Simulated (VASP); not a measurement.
## GeRh: structure and properties in VASP

How well does r2SCAN reproduce what experiment finds for GeRh? The cell is relaxed first, and properties follow on it. The steps: relaxing cell and atoms (r2SCAN), density, ELF and potential (r2SCAN), bands along the symmetry lines (r2SCAN), density of states (r2SCAN), vibrations at Γ (r2SCAN) and field gradients at the nuclei (r2SCAN). The start is a cell from a database of measured crystal structures.

Calculated with VASP 6.6.1; r2SCAN; plane waves and PAW (Ge_d, Rh_pv).

Experimental background.

“Strong Electron-Phonon Coupling Superconductivity Induced by a Low-lying Phonon in IrGe” (2018, arxiv:1803.07238) reports for RhGe, orthorhombic MnP-type, by single crystal X-ray diffraction (crystal grown from Bi flux): lattice constant a (a, Pnma setting) 5.704 ± 0.002 Å [measurement temperature not stated; flux-grown crystal]; lattice constant b (b, Pnma setting) 3.215 ± 0.001 Å [measurement temperature not stated; flux-grown crystal]; lattice constant c (c, Pnma setting) 6.504 ± 0.002 Å [measurement temperature not stated; flux-grown crystal].

### 1. The structure

Before any relaxation, the start is as follows. Symmetry: Pnma, No. 62, orthorhombic system. Conventional cell: a = 5.700 Å, b = 3.250 Å, c = 6.480 Å, α = 90.00°, β = 90.00°, γ = 90.00°. Nearest to Ge lie 6 Rh at 2.49 to 2.57 Å. Nearest to Rh lie 6 Ge at 2.49 to 2.57 Å. Farther neighbours are not listed.

Structure file:

```xyz
8
Lattice="5.7000 0.0000 0.0000 0.0000 3.2500 0.0000 0.0000 0.0000 6.4800" Properties=species:S:1:pos:R:3 pbc="T T T"
Ge    4.6113    2.4375    3.6547
Ge    1.0887    0.8125    2.8253
Ge    3.9387    0.8125    0.4147
Ge    1.7613    2.4375    6.0653
Rh    5.6601    2.4375    1.3090
Rh    0.0399    0.8125    5.1710
Rh    2.8899    0.8125    4.5490
Rh    2.8101    2.4375    1.9310
```

### 2. Relaxing cell and atoms (r2SCAN)

Properties are meant for the cell that this level of theory prefers, so cell and atoms are relaxed first (ISIF = 3) until forces and stress are small; EDIFFG sets the threshold. r2SCAN adds the kinetic-energy density, costs more than a GGA and is run with LASPH.

Input file INCAR:

```
SYSTEM = GeRh
PREC = Accurate
ENCUT = 410
EDIFF = 1E-06
NELM = 100
ISMEAR = 0
SIGMA = 0.05
LREAL = .FALSE.
ALGO = Normal
METAGGA = R2SCAN
LASPH = .TRUE.
NBANDS = 71
LORBIT = 11
LWAVE = .FALSE.
LCHARG = .FALSE.
KPAR = 4
IBRION = 2
NSW = 60
ISIF = 3
EDIFFG = -0.01
```

Input file POSCAR:

```
GeRh
1.0
    5.7000000000      0.0000000000      0.0000000000
    0.0000000000      3.2500000000      0.0000000000
    0.0000000000      0.0000000000      6.4800000000
Ge Rh
4 4
Direct
    0.8090000000      0.7500000000      0.5640000000
    0.1910000000      0.2500000000      0.4360000000
    0.6910000000      0.2500000000      0.0640000000
    0.3090000000      0.7500000000      0.9360000000
    0.9930000000      0.7500000000      0.2020000000
    0.0070000000      0.2500000000      0.7980000000
    0.5070000000      0.2500000000      0.7020000000
    0.4930000000      0.7500000000      0.2980000000
```

Input file KPOINTS:

```
Automatic mesh
0
Gamma
4 7 4
0 0 0
```

PAW data sets: Ge_d and Rh_pv (PBE family, release 64).

Run with:

```console
> mpirun -np 4 vasp_std
```

Log:

```text
[banner, memory and clock lines left out]
running    4 mpi-ranks, on    1 nodes
 distrk:  each k-point on    1 cores,    4 groups
 distr:  one band on    1 cores,    1 groups

 POSCAR found type information on POSCAR GeRh
 POSCAR found :  2 types and       8 ions
|                                                                             |
|               ----> ADVICE to this user running VASP <----                  |
|                                                                             |
|     You enforced a specific xc type in the INCAR file but a different       |
|     [... a line on the potential file left out ...]
|     I HOPE YOU KNOW WHAT YOU ARE DOING!                                     |
|                                                                             |

 LDA part: xc-table for (None), standard interpolation
 POSCAR, INCAR and KPOINTS ok, starting setup
 FFT: planning ... GRIDC
 FFT: planning ... GRID_SOFT
 FFT: planning ... GRID
 WAVECAR not read
 entering main loop
       N       E                     dE             d eps       ncg     rms          rms(c)
DAV:   1     0.150156009969E+04    0.15016E+04   -0.50394E+04  7227   0.387E+03
DAV:   2     0.861420556856E+02   -0.14154E+04   -0.13642E+04  5112   0.106E+03
DAV:   3    -0.163931826541E+03   -0.25007E+03   -0.23990E+03  5330   0.259E+02
DAV:   4    -0.180270015849E+03   -0.16338E+02   -0.16078E+02  5929   0.732E+01
DAV:   5    -0.180725827727E+03   -0.45581E+00   -0.45547E+00  5689   0.135E+01    0.241E+01
DAV:   6    -0.157244421556E+03    0.23481E+02   -0.25297E+01  5511   0.290E+01    0.721E+00
DAV:   7    -0.156496229724E+03    0.74819E+00   -0.30725E+00  5528   0.108E+01    0.441E+00
DAV:   8    -0.156511587794E+03   -0.15358E-01   -0.18561E-01  5673   0.224E+00    0.188E+00
DAV:   9    -0.156506546091E+03    0.50417E-02   -0.52027E-02  5680   0.155E+00    0.194E-01
DAV:  10    -0.156507507580E+03   -0.96149E-03   -0.39617E-03  6286   0.468E-01    0.969E-02
DAV:  11    -0.156507590804E+03   -0.83224E-04   -0.39446E-04  6271   0.120E-01    0.489E-02
DAV:  12    -0.156507552657E+03    0.38147E-04   -0.46468E-05  5816   0.516E-02    0.124E-02
DAV:  13    -0.156507559550E+03   -0.68929E-05   -0.32747E-06  4479   0.170E-02    0.241E-03
DAV:  14    -0.156507558749E+03    0.80066E-06   -0.83402E-07  3187   0.764E-03
   1 F= -.15650756E+03 E0= -.15650517E+03  d E =-.156508E+03
 curvature:   0.00 expect dE= 0.000E+00 dE for cont linesearch  0.000E+00
 trial: gam= 0.00000 g(F)=  0.901E-02 g(S)=  0.630E-02 ort = 0.000E+00 (trialstep = 0.100E+01)
 search vector abs. value=  0.153E-01
 bond charge predicted
       N       E                     dE             d eps       ncg     rms          rms(c)
DAV:   1    -0.156575105754E+03   -0.67546E-01   -0.40218E+00  6232   0.144E+01    0.204E+00
DAV:   2    -0.156533511857E+03    0.41594E-01   -0.41209E-01  5539   0.457E+00    0.866E-01
DAV:   3    -0.156520318498E+03    0.13193E-01   -0.35179E-02  6248   0.155E+00    0.499E-01
DAV:   4    -0.156515237316E+03    0.50812E-02   -0.12762E-02  7104   0.846E-01    0.112E-01
DAV:   5    -0.156515315776E+03   -0.78461E-04   -0.23125E-03  5780   0.400E-01    0.667E-02
DAV:   6    -0.156515277753E+03    0.38023E-04   -0.15144E-04  6748   0.107E-01    0.195E-02
DAV:   7    -0.156515274097E+03    0.36555E-05   -0.33556E-05  5105   0.401E-02    0.641E-03
DAV:   8    -0.156515271132E+03    0.29655E-05   -0.19594E-06  3970   0.120E-02    0.234E-03
DAV:   9    -0.156515270113E+03    0.10187E-05   -0.34160E-07  2892   0.415E-03    0.593E-04
DAV:  10    -0.156515269976E+03    0.13742E-06   -0.92118E-08  2815   0.203E-03
   2 F= -.15651527E+03 E0= -.15651266E+03  d E =-.771123E-02
[... from here on, the cycles between the ionic steps are left out ...]
   3 F= -.15651527E+03 E0= -.15651267E+03  d E =-.771133E-02
   4 F= -.15651644E+03 E0= -.15651373E+03  d E =-.116602E-02
   5 F= -.15651756E+03 E0= -.15651489E+03  d E =-.229057E-02
   6 F= -.15651834E+03 E0= -.15651562E+03  d E =-.777267E-03
   7 F= -.15651878E+03 E0= -.15651599E+03  d E =-.121490E-02
   8 F= -.15651878E+03 E0= -.15651599E+03  d E =-.122252E-02
   9 F= -.15651908E+03 E0= -.15651630E+03  d E =-.298595E-03
  10 F= -.15651911E+03 E0= -.15651633E+03  d E =-.325409E-03
  11 F= -.15651911E+03 E0= -.15651634E+03  d E =-.330407E-03
  12 F= -.15651910E+03 E0= -.15651632E+03  d E =0.140986E-04
  13 F= -.15651914E+03 E0= -.15651636E+03  d E =-.277366E-04
 curvature:  -0.37 expect dE=-0.197E-04 dE for cont linesearch -0.724E-06
 ZBRENT: interpolating
 opt :   0.5273  next Energy=  -156.519142 (dE=-0.284E-04)
 bond charge predicted
       N       E                     dE             d eps       ncg     rms          rms(c)
DAV:   1    -0.156519158002E+03   -0.16995E-04   -0.34846E-04  6581   0.144E-01    0.287E-02
DAV:   2    -0.156519144791E+03    0.13211E-04   -0.68009E-05  5322   0.545E-02    0.116E-02
DAV:   3    -0.156519141894E+03    0.28972E-05   -0.65398E-06  4821   0.213E-02    0.541E-03
DAV:   4    -0.156519140538E+03    0.13551E-05   -0.14182E-06  3283   0.967E-03    0.139E-03
DAV:   5    -0.156519140709E+03   -0.17064E-06   -0.48919E-07  2654   0.618E-03
  14 F= -.15651914E+03 E0= -.15651636E+03  d E =-.271292E-04
 curvature:  -0.36 expect dE=-0.108E-04 dE for cont linesearch -0.764E-07
 trial: gam= 0.23697 g(F)=  0.156E-05 g(S)=  0.283E-04 ort = 0.540E-05 (trialstep = 0.115E+01)
 search vector abs. value=  0.402E-04
 reached required accuracy - stopping structural energy minimisation
```

It took 21 min on 4 MPI ranks of Intel Xeon Platinum 8259CL at 2.50GHz (Skylake/Cascade Lake), shared host; peak memory 1.3 GiB; 82 min of CPU time.

The logs omit lines about the potential files and the build; timing stands in the text.

Parts of OUTCAR (step 2):

```text
ion  position               nearest neighbor table
   1  0.809  0.750  0.564-   6 2.49   6 2.49   8 2.49   7 2.53   7 2.53   5 2.57   2 2.84   2 2.84

  LATTYP: Found a simple orthorhombic cell.
 ALAT       =     3.2500000000
 B/A-ratio  =     1.7538461538
 C/A-ratio  =     1.9938461538

 Subroutine GETGRP returns: Found  8 space group operations
 (whereof  2 operations were pure point group operations)

The static configuration has the point symmetry S_2 .
 The point group associated with its full space group is D_2h.

 Found     36 irreducible k-points:

   k-points           NKPTS =     36   k-points in BZ     NKDIM =     36   number of bands    NBANDS=     71

   dimension x,y,z NGX =    40 NGY =   24 NGZ =   48
   dimension x,y,z NGXF=    80 NGYF=   48 NGZF=   96

   ENCUT  =  410.0 eV  30.13 Ry    5.49 a.u.   9.41  5.37 10.70*2*pi/ulx,y,z

   NELECT =     116.0000    total number of electrons

 k-points in reciprocal lattice and weights: Automatic mesh
   0.00000000  0.00000000  0.00000000       0.009
   0.25000000  0.00000000  0.00000000       0.018
   0.50000000  0.00000000  0.00000000       0.009
   0.00000000  0.14285714  0.00000000       0.018
   0.25000000  0.14285714  0.00000000       0.036
   0.50000000  0.14285714  0.00000000       0.018
   0.00000000  0.28571429  0.00000000       0.018
   0.25000000  0.28571429  0.00000000       0.036
   0.50000000  0.28571429  0.00000000       0.018
[...]
0.25000000  0.42857143  0.50000000       0.036
   0.50000000  0.42857143  0.50000000       0.018

 average (electrostatic) potential at core
       1 -74.5865       2 -74.5865       3 -74.5865       4 -74.5865       5 -77.7681
       6 -77.7681       7 -77.7681       8 -77.7681

 E-fermi :   9.4671

 k-point     1 :       0.0000    0.0000    0.0000
  band No.  band energies     occupation
    ...
     54       7.8949      2.00000
     55       8.0562      2.00000
     56       8.2275      2.00000
     57       8.3242      2.00000
     58       8.9614      2.00000
     59       9.8591      0.00000
     60      11.1007      0.00000
     61      11.7556      0.00000
     62      12.0113      0.00000
     63      14.5444      0.00000
    ...

 k-point     2 :       0.2500    0.0000    0.0000
  band No.  band energies     occupation
    ...
     54       7.8473      2.00000
     55       7.9692      2.00000
     56       8.1032      2.00000
     57       8.3158      2.00000
     58       8.6028      2.00000
     59      10.1627      0.00000
     60      11.9100      0.00000
     61      12.2800      0.00000
     62      13.0593      0.00000
     63      13.2518      0.00000
    ...

 k-point     3 :       0.5000    0.0000    0.0000
  band No.  band energies     occupation
    ...
     54       7.5168      2.00000
     55       8.1544      2.00000
     56       8.1544      2.00000
     57       8.2160      2.00000
     58       8.2160      2.00000
     59      11.2978      0.00000
     60      11.2978      0.00000
     61      13.5291      0.00000
     62      13.5291      0.00000
     63      13.5545      0.00000
    ...

  Total        0.0682872      0.0054009     -0.0004844      0.0000000      0.0000000      0.0000000
  in kB        0.9128051      0.0721951     -0.0064755      0.0000000      0.0000000      0.0000000
  external PRESSURE =       0.3261749 kB  Pullay stress =       0.0000000 kB

  energy-cutoff  :      410.00
  volume of cell :      119.86
      direct lattice vectors                 reciprocal lattice vectors
     5.675543910  0.000000000  0.000000000     0.176194567  0.000000000  0.000000000
    -0.000000000  3.251366086  0.000000000    -0.000000000  0.307563028  0.000000000
     0.000000000  0.000000000  6.495286060     0.000000000  0.000000000  0.153957807

 POSITION                                       TOTAL-FORCE (eV/Angst)
 -----------------------------------------------------------------------------------
      4.58932      2.43852      3.64663        -0.000651     -0.000000     -0.002254
      1.08623      0.81284      2.84866         0.000651      0.000000      0.002254
      3.92400      0.81284      0.39898         0.000651      0.000000     -0.002254
      1.75154      2.43852      6.09630        -0.000651     -0.000000      0.002254
      5.65216      2.43852      1.31819        -0.001255     -0.000000      0.001015
      0.02338      0.81284      5.17710         0.001255      0.000000     -0.001015
      2.86115      0.81284      4.56583         0.001255      0.000000      0.001015
      2.81439      2.43852      1.92945        -0.001255     -0.000000     -0.001015
 -----------------------------------------------------------------------------------
    total drift:                               -0.000000      0.000000     -0.000000

  FREE ENERGIE OF THE ION-ELECTRON SYSTEM (eV)
  ---------------------------------------------------
  free  energy   TOTEN  =      -156.5191407090 eV

  energy  without entropy=     -156.5135821503  energy(sigma->0) =     -156.51636143

 reached required accuracy - stopping structural energy minimisation

 total charge
# of ion       s       p       d       tot
------------------------------------------
    1        1.103   1.220  10.114  12.437
    2        1.103   1.220  10.114  12.437
    3        1.103   1.220  10.114  12.437
    4        1.103   1.220  10.114  12.437
    5        0.353   6.293   7.303  13.948
    6        0.353   6.293   7.303  13.948
    7        0.353   6.293   7.303  13.948
    8        0.353   6.293   7.303  13.948
--------------------------------------------------
tot          5.823  30.053  69.666 105.543

[... 3 further parts left out ...]
```

The k-mesh is coarse for a metal. The PAW data sets were made with PBE, which is usual practice but a small mismatch for other functionals. The run keeps the 8 symmetry operations of its start, so it cannot find a distortion of lower symmetry.

Step by step:

| step | energy less that of the first step (eV) | largest force (eV/Å) | pressure (GPa) | volume (Å³) |
| --- | --- | --- | --- | --- |
| 1 | 0.0000 | 0.1804 | -0.38 | 120.04 |
| 2 | -0.0077 | 0.0621 | 0.82 | 119.43 |
| 3 | -0.0077 | 0.0636 | 0.78 | 119.44 |
| 4 | -0.0089 | 0.0425 | -0.70 | 120.39 |
| 5 | -0.0100 | 0.0474 | -0.08 | 120.00 |
| 6 | -0.0108 | 0.0252 | -0.07 | 119.97 |
| 7 | -0.0112 | 0.0291 | -0.06 | 119.93 |
| 8 | -0.0112 | 0.0307 | 0.00 | 119.93 |
| 9 | -0.0115 | 0.0131 | -0.04 | 119.92 |
| 10 | -0.0115 | 0.0056 | -0.04 | 119.92 |
| 11 | -0.0116 | 0.0063 | -0.07 | 119.92 |
| 12 | -0.0115 | 0.0049 | 0.19 | 119.77 |
| 13 | -0.0116 | 0.0019 | 0.06 | 119.85 |
| 14 | -0.0116 | 0.0023 | 0.03 | 119.86 |

| conventional cell, symmetrised | before | after | change |
| --- | --- | --- | --- |
| a (Å) | 5.700 | 5.676 | -0.4 % |
| b (Å) | 3.250 | 3.251 | +0.0 % |
| c (Å) | 6.480 | 6.495 | +0.2 % |
| volume (Å³/atom) | 15.01 | 14.98 | -0.2 % |

The atoms that moved most (Å, as changes of fractional coordinates times the final cell):

| atom | dx | dy | dz | length |
| --- | --- | --- | --- | --- |
| Rh7 | -0.016 | 0.000 | 0.006 | 0.017 |
| Rh5 | 0.016 | 0.000 | 0.006 | 0.017 |
| Rh6 | -0.016 | 0.000 | -0.006 | 0.017 |
| Rh8 | 0.016 | 0.000 | -0.006 | 0.017 |
| Ge3 | 0.002 | 0.000 | -0.017 | 0.017 |
| Ge2 | 0.002 | 0.000 | 0.017 | 0.017 |
| Ge1 | -0.002 | 0.000 | -0.017 | 0.017 |
| Ge4 | -0.002 | 0.000 | 0.017 | 0.017 |

The relaxed structure:

```xyz
8
Lattice="5.6755 0.0000 0.0000 0.0000 3.2514 0.0000 0.0000 0.0000 6.4953" Properties=species:S:1:pos:R:3 pbc="T T T"
Ge    4.5893    2.4385    3.6466
Ge    1.0862    0.8128    2.8487
Ge    3.9240    0.8128    0.3990
Ge    1.7515    2.4385    6.0963
Rh    5.6522    2.4385    1.3182
Rh    0.0234    0.8128    5.1771
Rh    2.8612    0.8128    4.5658
Rh    2.8144    2.4385    1.9295
```

This step gave:

| Property | Result |
| --- | --- |
| electrons | 116 |
| bands | 71 |
| irreducible k-points | 36 |
| symmetry operations | 8 |
| free energy (TOTEN) | -156.5191 eV |
| energy at zero smearing | -156.5164 eV |
| Fermi energy | 9.467 eV |
| pressure | 0.03262 GPa |
| metallic | yes |
| SCF cycles over all ionic steps | 101 |

It ends with a largest force of 0.002 eV/Å and a pressure of 0.03 GPa. The volume lies -0.2 % from that of the database's start, which holds the thermal and zero-point expansion of its experiment.

[end of part 1 of 5]

[Lines on the potential files, build, host, timing and source positions are cut from VASP's logs without a mark.]

[Logs are printed without paths, hosts, clocks, repeated set-up lines and the standing remarks that a program may print on its own settings, such as how far it seeks lower states.]

[Hosts, paths, dates, database ids (printed as entryN), source tags and the programs' standing remarks are cut or masked in the printed files.]

[A measured line is paired with the nearest computed mode of its activity, which favours agreement.]

[In band tables of VASP the shares of atoms and orbitals are scaled to a sum of 1 inside the atoms' spheres.]
